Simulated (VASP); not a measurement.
# K3BrCl2 (P-3m1) in VASP: a series of runs

K3BrCl2 is run at these levels: r2SCAN; tasks: single point.

Everything below comes from runs of VASP 6.6.1. Logs are shortened: lines on timing, memory, paths and dates and some standing lists are left out, and cuts for length are marked.

## 1. The cell of the first run

It takes space group P-3m1 (No. 164, trigonal). Conventional cell: a = 4.552 Å, b = 4.552 Å, c = 11.165 Å, α = 90.00°, β = 90.00°, γ = 120.00°. K (site symmetry -3m) has 6 Cl at 3.19 Å within 4.2 Å. Within 4.2 Å of K (site symmetry 3m) lie 3 Cl at 3.19 Å and 3 Br at 3.29 Å. Br (site symmetry -3m) has 6 K at 3.29 Å within 4.3 Å. Within 4.2 Å of Cl (site symmetry 3m) lie 6 K at 3.19 Å.

## 2. Single point, r2SCAN

The input, POSCAR:

```
K3BrCl2
1.0
    4.5515614502      0.0000000000      0.0000000000
   -2.2757807251      3.9417678440      0.0000000000
    0.0000000000      0.0000000000     11.1647874456
K Br Cl
3 1 2
Direct
    0.0000000000      0.0000000000      0.5000000000
    0.3333333333      0.6666666667      0.1769821900
    0.6666666667      0.3333333333      0.8230178100
    0.0000000000      0.0000000000      0.0000000000
    0.3333333333      0.6666666667      0.6616931400
    0.6666666667      0.3333333333      0.3383068600
```

The input, INCAR.step1:

```
  ALGO = Normal
  EDIFF = 1E-4
  ENCUT = 520
  GGA = PE
  ISMEAR = 0
  LASPH = T
  LCHARG = F
  LREAL = F
  LWAVE = T
  NBANDS = 33
  NELM = 80
  PREC = Accurate
  SIGMA = 0.01
```

The input, INCAR.step2:

```
  ALGO = Normal
  EDIFF = 1E-6
  ENCUT = 520
  ISIF = 2
  ISMEAR = 0
  ISTART = 1
  LASPH = T
  LCHARG = T
  LELF = T
  LMIXTAU = T
  LREAL = F
  LVHAR = T
  LWAVE = F
  METAGGA = R2SCAN
  NBANDS = 33
  NELM = 80
  PREC = Accurate
  SIGMA = 0.01
```

The input, KPOINTS:

```
k-points
0
Gamma
  6 6 2
```

Potentials or basis: VASP PAW PBE potentials, release 64 (K_sv, Br, Cl).

On the command line:

```console
> cat potpaw_PBE.64/K_sv/POTCAR potpaw_PBE.64/Br/POTCAR potpaw_PBE.64/Cl/POTCAR > POTCAR
> cp INCAR.step1 INCAR
> mpirun -np 1 vasp_std > vasp.out
> cp INCAR.step2 INCAR
> mpirun -np 1 vasp_std > vasp.out
```

OUTCAR:

```text
EDIFF = 1E-6
   ENCUT = 520
   ISIF = 2
   ISMEAR = 0
   ISTART = 1
   LASPH = T
   LREAL = F
   METAGGA = R2SCAN
   NELM = 80
   PREC = Accurate

 ion  position               nearest neighbor table
   1  0.000  0.000  0.500-   5 3.19   6 3.19   6 3.19   5 3.19   6 3.19   5 3.19
   2  0.333  0.667  0.177-   6 3.19   6 3.19   6 3.19   4 3.29   4 3.29   4 3.29
   3  0.667  0.333  0.823-   5 3.19   5 3.19   5 3.19   4 3.29   4 3.29   4 3.29
   4  0.000  0.000  0.000-   2 3.29   3 3.29   3 3.29   2 3.29   3 3.29   2 3.29
   5  0.333  0.667  0.662-   3 3.19   3 3.19   3 3.19   1 3.19   1 3.19   1 3.19
   6  0.667  0.333  0.338-   2 3.19   2 3.19   2 3.19   1 3.19   1 3.19   1 3.19

  LATTYP: Found a hexagonal cell.
 ALAT       =     4.5515614502
 C/A-ratio  =     2.4529576427

  Lattice vectors:

 A1 = (   4.5515614502,   0.0000000000,   0.0000000000)
 A2 = (  -2.2757807251,   3.9417678440,   0.0000000000)
 A3 = (   0.0000000000,   0.0000000000,  11.1647874456)

Analysis of symmetry for initial positions (statically):
=====================================================================
 Subroutine PRICEL returns:
 Original cell was already a primitive cell.

 Routine SETGRP: Setting up the symmetry group for a
 hexagonal supercell.

 Subroutine GETGRP returns: Found 12 space group operations
 (whereof 12 operations were pure point group operations)
 out of a pool of 24 trial point group operations.

The static configuration has the point symmetry D_3d.

Analysis of symmetry for dynamics (positions and initial velocities):
=====================================================================
 Subroutine PRICEL returns:
 Original cell was already a primitive cell.

 Routine SETGRP: Setting up the symmetry group for a
 hexagonal supercell.

 Subroutine GETGRP returns: Found 12 space group operations
 (whereof 12 operations were pure point group operations)
 out of a pool of 24 trial point group operations.

The dynamic configuration has the point symmetry D_3d.

 Subroutine INISYM returns: Found 12 space group operations
 (whereof 12 operations are pure point group operations),
 and found     1 'primitive' translations

----------------------------------------------------------------------------------------

                                     Primitive cell

[... 87 lines left out ...]
   EDIFF  = 0.1E-05   stopping-criterion for ELM
   LREAL  =      F    real-space projection
   EDIFFG = 0.1E-04   stopping-criterion for IOM
   NSW    =      0    number of steps for IOM
   IBRION =     -1    ionic relax: 0-MD 1-quasi-New 2-CG
   NFREE  =      0    steps in history (QN), initial steepest desc. (CG)
   ISIF   =      2    stress and relaxation
   ISYM   =      2    0-nonsym 1-usesym 2-fastsym
   POTIM  = 0.5000    time-step for ionic-motion
   TEBEG  =    0.0;   TEEND  =   0.0 temperature during run
   PSTRESS=    0.0 pullay stress
   NELECT =      48.0000    total number of electrons
   NUPDOWN=      -1.0000    fix difference up-down
   EMIN   =  10.00;   EMAX   =-10.00  energy-range for DOS
   EFERMI =   0.00;   METHOD = LEGACY
   ISMEAR =     0;   SIGMA  =   0.01  broadening in eV -4-tet -1-fermi 0-gaus
   EFERMI_NEDOS =   21; number of points for ismear=-14 and -15
   IALGO  =     38    algorithm
   IMIX   =      4    mixing-type and parameters
     AMIX     =   0.40;   BMIX     =  1.00
     AMIX_MAG =   1.60;   BMIX_MAG =  1.00
  volume/ion in A,a.u.               =      33.38       225.29
  Fermi-wavevector in a.u.,A,eV,Ry     =   1.016845  1.921558 14.068057  1.033973
  Thomas-Fermi vector in A             =   2.150212
   LORBIT       =      0    0 simple, 1 ext, 2 COOP (PROOUT), +10 PAW based schemes
   METAGGA = R2SCAN    functional components
   LHFCALC =     F    Hartree Fock is set to
   AEXX    =    0.0000 exact exchange contribution
   IVDW    =     0    specifies the selected vdW correction
   LEPSILON=     F    determine dielectric tensor
   LRPA    =     F    only Hartree local field effects (RPA)
 non-spin polarized calculation
 Gauss-broadening in eV      SIGMA  =   0.01
  energy-cutoff  :      520.00
  volume of cell :      200.31
 maximum number of plane-waves:      5447
 NGX is ok and might be reduce to    36
   NGX = 17   NGY = 17   NGZ = 41

 number of electron      47.9999997 magnetization

 Free energy of the ion-electron system (eV)
  ---------------------------------------------------
  ext. energy  EPLUGINS =         0.00000000
  ---------------------------------------------------
  free energy    TOTEN  =       -56.24067050 eV

  energy without entropy =      -56.24067050  energy(sigma->0) =      -56.24067050

 E-fermi :  -1.9002     XC(G=0):  -7.7935

 val. band max:       -1.9893829486   @ k =   0.0000   0.0000   0.0000
 cond. band min:       3.1901390299   @ k =   0.0000   0.0000   0.0000
 fundamental gap:      5.1795219785
 Fermi energy:        -1.9001857601

 k-point     1 :       0.0000    0.0000    0.0000
  band No.  band energies     occupation
      1     -30.8678      2.00000
      2     -30.8244      2.00000
      3     -30.8224      2.00000
      4     -15.2279      2.00000
      5     -15.1675      2.00000
      6     -14.7656      2.00000
[... 493 lines left out ...]
     32       7.7511      0.00000
     33       7.9600      0.00000

------------------------ aborting loop because EDIFF is reached ----------------------------------------

  FORCE on cell =-STRESS in cart. coord.  units (eV):
  Direction    XX          YY          ZZ          XY          YZ          ZX
  --------------------------------------------------------------------------------------
  -------------------------------------------------------------------------------------
  Total       -0.4466910     -0.4466910     -0.4509393     -0.0000000      0.0000000     -0.0000000
  in kB       -3.5728591     -3.5728591     -3.6068391     -0.0000000      0.0000000     -0.0000000
  external PRESSURE =      -3.5841858 kB  Pullay stress =       0.0000000 kB

 VOLUME and BASIS-vectors are now :
 -----------------------------------------------------------------------------
  energy-cutoff  :      520.00
  volume of cell :      200.31
      direct lattice vectors                 reciprocal lattice vectors
     4.551561450  0.000000000  0.000000000     0.219704822  0.126846638  0.000000000
    -2.275780725  3.941767844  0.000000000     0.000000000  0.253693277  0.000000000
     0.000000000  0.000000000 11.164787446     0.000000000  0.000000000  0.089567312

 POSITION                                       TOTAL-FORCE (eV/Angst)
 -----------------------------------------------------------------------------------
      0.00000      0.00000      5.58239        -0.000000      0.000000     -0.000000
     -0.00000      2.62785      1.97597        -0.000000      0.000000      0.008383
      2.27578      1.31392      9.18882        -0.000000     -0.000000     -0.008383
      0.00000      0.00000      0.00000        -0.000000      0.000000     -0.000000
     -0.00000      2.62785      7.38766        -0.000000      0.000000     -0.009017
      2.27578      1.31392      3.77712         0.000000     -0.000000      0.009017
 -----------------------------------------------------------------------------------
    total drift:                                0.000000     -0.000000      0.000000

  FREE ENERGIE OF THE ION-ELECTRON SYSTEM (eV)
  ---------------------------------------------------
  free  energy   TOTEN  =       -56.2406705008 eV

  energy  without entropy=      -56.2406705008  energy(sigma->0) =      -56.24067050
```

OUTCAR.step1:

```text
EDIFF = 1E-4
   ENCUT = 520
   GGA = PE
   ISMEAR = 0
[... 729 lines left out ...]
      2.27578      1.31392      9.18882        -0.000000     -0.000000     -0.007435
      0.00000      0.00000      0.00000        -0.000000      0.000000      0.000000
     -0.00000      2.62785      7.38766         0.000000      0.000000     -0.007974
      2.27578      1.31392      3.77712        -0.000000     -0.000000      0.007974
 -----------------------------------------------------------------------------------
    total drift:                                0.000000     -0.000000      0.000000

  FREE ENERGIE OF THE ION-ELECTRON SYSTEM (eV)
  ---------------------------------------------------
  free  energy   TOTEN  =       -19.8212604171 eV

  energy  without entropy=      -19.8212604171  energy(sigma->0) =      -19.82126042
```

OSZICAR.step1:

```text
N       E                     dE             d eps       ncg     rms          rms(c)
DAV:   1     0.357670546089E+03    0.35767E+03   -0.21034E+04   924   0.126E+03
DAV:   2     0.920790854371E+01   -0.34846E+03   -0.33449E+03  1241   0.329E+02
DAV:   3    -0.197628456068E+02   -0.28971E+02   -0.28871E+02  1398   0.797E+01
DAV:   4    -0.205557653911E+02   -0.79292E+00   -0.79126E+00  1384   0.140E+01
DAV:   5    -0.206000682255E+02   -0.44303E-01   -0.44298E-01  1400   0.217E+00    0.548E+00
DAV:   6    -0.198229173582E+02    0.77715E+00   -0.14694E+00  1127   0.411E+00    0.427E+00
DAV:   7    -0.197770364156E+02    0.45881E-01   -0.44701E-01  1175   0.238E+00    0.258E+00
DAV:   8    -0.198178614349E+02   -0.40825E-01   -0.94679E-02  1350   0.141E+00    0.448E-01
DAV:   9    -0.198182210948E+02   -0.35966E-03   -0.77909E-03  1192   0.343E-01    0.163E-01
DAV:  10    -0.198211918829E+02   -0.29708E-02   -0.31594E-03  1110   0.276E-01    0.262E-02
DAV:  11    -0.198212604171E+02   -0.68534E-04   -0.11729E-04  1024   0.465E-02
   1 F= -.19821260E+02 E0= -.19821260E+02  d E =-.436733E-17
```

Wall time 3.4 min (1 thread of Intel Xeon 6975P-C (Granite Rapids), shared host); peak memory 0.41 GiB.

What came out:

- Free energy: -56.2407 eV
- Pressure: -0.4 GPa
- Largest force: 0.009 eV/Å
- Band gap on the k mesh: 5.18 eV

Forces on the atoms (eV/Å):
```
K    0.000  0.000  0.000
K    0.000  0.000  0.008
K    0.000  0.000 -0.008
Br   0.000  0.000  0.000
Cl   0.000  0.000 -0.009
Cl   0.000  0.000  0.009
```

Caveat: the PAW data sets were made with another functional, which shifts forces and pressure a little.

## 3. Single point, r2SCAN

This run uses another cell than the first one, of 34.04 Å³/atom.

POSCAR, as its differences from that of step 2:

```diff
@@ -2,5 +2,5 @@
 1.0
-    4.5515614502      0.0000000000      0.0000000000
-   -2.2757807251      3.9417678440      0.0000000000
-    0.0000000000      0.0000000000     11.1647874456
+    4.5811178722      0.0000000000      0.0000000000
+   -2.2905589361      3.9673644563      0.0000000000
+    0.0000000000      0.0000000000     11.2372880968
 K Br Cl
```

The input, INCAR.step1:

```
SYSTEM = K3BrCl2
  PREC = Accurate
  ENCUT = 520
  ISMEAR = 0
  SIGMA = 0.01
  LREAL = .FALSE.
  LASPH = .TRUE.
  NELM = 100
  NBANDS = 33
  GGA = PE
  ALGO = Normal
  EDIFF = 1E-4
  LWAVE = .TRUE.
  LCHARG = .FALSE.
```

The input, INCAR.step2:

```
SYSTEM = K3BrCl2
  PREC = Accurate
  ENCUT = 520
  EDIFF = 1E-6
  ISMEAR = 0
  SIGMA = 0.01
  LREAL = .FALSE.
  LASPH = .TRUE.
  NELM = 100
  ALGO = Normal
  ISIF = 2
  LWAVE = .FALSE.
  LCHARG = .TRUE.
  METAGGA = R2SCAN
  LMIXTAU = .TRUE.
  LELF = .TRUE.
  LVHAR = .TRUE.
  NBANDS = 33
  ISTART = 1
```

The input, KPOINTS:

```
regular mesh
0
G
  6 6 2
  0 0 0
```

Potentials or basis: VASP PAW PBE potentials, release 64 (K_sv, Br, Cl).

On the command line:

```console
> cat potpaw_PBE.64/K_sv/POTCAR potpaw_PBE.64/Br/POTCAR potpaw_PBE.64/Cl/POTCAR > POTCAR
> cp INCAR.step1 INCAR
> mpirun -np 1 vasp_std > vasp.out
> cp INCAR.step2 INCAR
> mpirun -np 1 vasp_std > vasp.out
```

It took 3.4 min on 1 thread of Intel Xeon 6975P-C (Granite Rapids), shared host; peak memory 0.4 GiB.

The run converged. Its results:

```yaml
Free_energy: -56.2292 eV
Pressure: -0.7 GPa
Largest_force: 0.009 eV/Å
Band_gap_on_the_k_mesh: 5.12 eV
```

Forces on the atoms (eV/Å):
```
K    0.000  0.000  0.000
K    0.000  0.000  0.004
K    0.000  0.000 -0.004
Br   0.000  0.000  0.000
Cl   0.000  0.000 -0.009
Cl   0.000  0.000  0.009
```

Levels at points of the mesh, in eV from the valence-band top:
```tsv
k point	band 21	band 22	band 23	band 24	band 25	band 26	band 27	band 28
(0.00, 0.00, 0.00)	-0.62	-0.28	0.00	0.00	5.12	6.88	6.93	8.07
(0.50, 0.00, 0.00)	-0.76	-0.63	-0.38	-0.19	6.52	7.44	7.55	8.13
(0.00, 0.00, 0.50)	-0.60	-0.46	0.00	0.00	5.74	5.74	7.35	8.05
(0.50, 0.00, 0.50)	-0.76	-0.68	-0.39	-0.19	6.91	6.97	7.35	8.15
```

Caveat: the PAW data sets were made with another functional, which shifts forces and pressure a little.

## 4. Single point, r2SCAN

This run uses another cell than the first one, of 34.69 Å³/atom.

POSCAR, as its differences from that of step 3:

```diff
@@ -2,5 +2,5 @@
 1.0
-    4.5811178722      0.0000000000      0.0000000000
-   -2.2905589361      3.9673644563      0.0000000000
-    0.0000000000      0.0000000000     11.2372880968
+    4.6102977536      0.0000000000      0.0000000000
+   -2.3051488768      3.9926349749      0.0000000000
+    0.0000000000      0.0000000000     11.3088651100
 K Br Cl
```

The input, INCAR.step1:

```
SYSTEM = K3BrCl2
ALGO = Normal
EDIFF = 1E-4
ENCUT = 520
GGA = PE
ISMEAR = 0
LASPH = .TRUE.
LCHARG = .FALSE.
LREAL = .FALSE.
LWAVE = .TRUE.
NBANDS = 33
NELM = 80
PREC = Accurate
SIGMA = 0.01
```

The input, INCAR.step2:

```
SYSTEM = K3BrCl2
ALGO = Normal
EDIFF = 1E-6
ENCUT = 520
ISIF = 2
ISMEAR = 0
ISTART = 1
LASPH = .TRUE.
LCHARG = .FALSE.
LMIXTAU = .TRUE.
LREAL = .FALSE.
LWAVE = .FALSE.
METAGGA = R2SCAN
NBANDS = 33
NELM = 80
PREC = Accurate
SIGMA = 0.01
```

The input, KPOINTS:

```
k-points
0
G
  6 6 2
  0 0 0
```

On the command line:

```console
> cat potpaw_PBE.64/K_sv/POTCAR potpaw_PBE.64/Br/POTCAR potpaw_PBE.64/Cl/POTCAR > POTCAR
> cp INCAR.step1 INCAR
> mpirun -np 1 vasp_std > vasp.out
> cp INCAR.step2 INCAR
> mpirun -np 1 vasp_std > vasp.out
```

It took 3.4 min on 1 thread of Intel Xeon 6975P-C (Granite Rapids), shared host; peak memory 0.41 GiB.

The run converged. Its results:

| Item | Value |
| --- | --- |
| Free energy | -56.2109 eV |
| Pressure | -0.9 GPa |
| Largest force | 0.009 eV/Å |
| Band gap on the k mesh | 5.06 eV |

Forces in eV/Å, atoms in the order of the input:
```
K    0.000  0.000  0.000
K    0.000  0.000  0.000
K    0.000  0.000  0.000
Br   0.000  0.000  0.000
Cl   0.000  0.000 -0.009
Cl   0.000  0.000  0.009
```

Levels at points of the mesh, in eV from the valence-band top:
| k point | band 22 | band 23 | band 24 | band 25 | band 26 | band 27 |
| --- | --- | --- | --- | --- | --- | --- |
| (0.00, 0.00, 0.00) | -0.27 | 0.00 | 0.00 | 5.06 | 6.81 | 6.86 |
| (0.50, 0.00, 0.00) | -0.62 | -0.37 | -0.18 | 6.54 | 7.39 | 7.51 |
| (0.00, 0.00, 0.50) | -0.45 | 0.00 | 0.00 | 5.67 | 5.67 | 7.30 |
| (0.50, 0.00, 0.50) | -0.66 | -0.38 | -0.18 | 6.92 | 6.97 | 7.30 |

Caveat: the PAW data sets were made with another functional, which shifts forces and pressure a little.

## 5. Summary

```csv
cell,gap on the mesh (eV),pressure (GPa),largest force (eV/Å)
"a = 4.552, b = 4.552, c = 11.165 Å, angles 90.0, 90.0, 120.0°, 6 atoms",5.18,-0.4,0.01
"a = 4.581, b = 4.581, c = 11.237 Å, angles 90.0, 90.0, 120.0°, 6 atoms",5.12,-0.7,0.01
"a = 4.610, b = 4.610, c = 11.309 Å, angles 90.0, 90.0, 120.0°, 6 atoms",5.06,-0.9,0.01
```

Alike in all rows: task single point; level r2SCAN; potentials or basis VASP PAW PBE potentials, release 64 (K_sv, Br, Cl); no spin polarisation; k mesh 6 × 6 × 2; cutoff (eV) 520; smearing gaussian 0.01 eV.

Caveats: the PAW data sets were made with another functional, which shifts forces and pressure a little.

Total energies depend on the potentials used, so only differences within one code and one set of settings carry meaning.
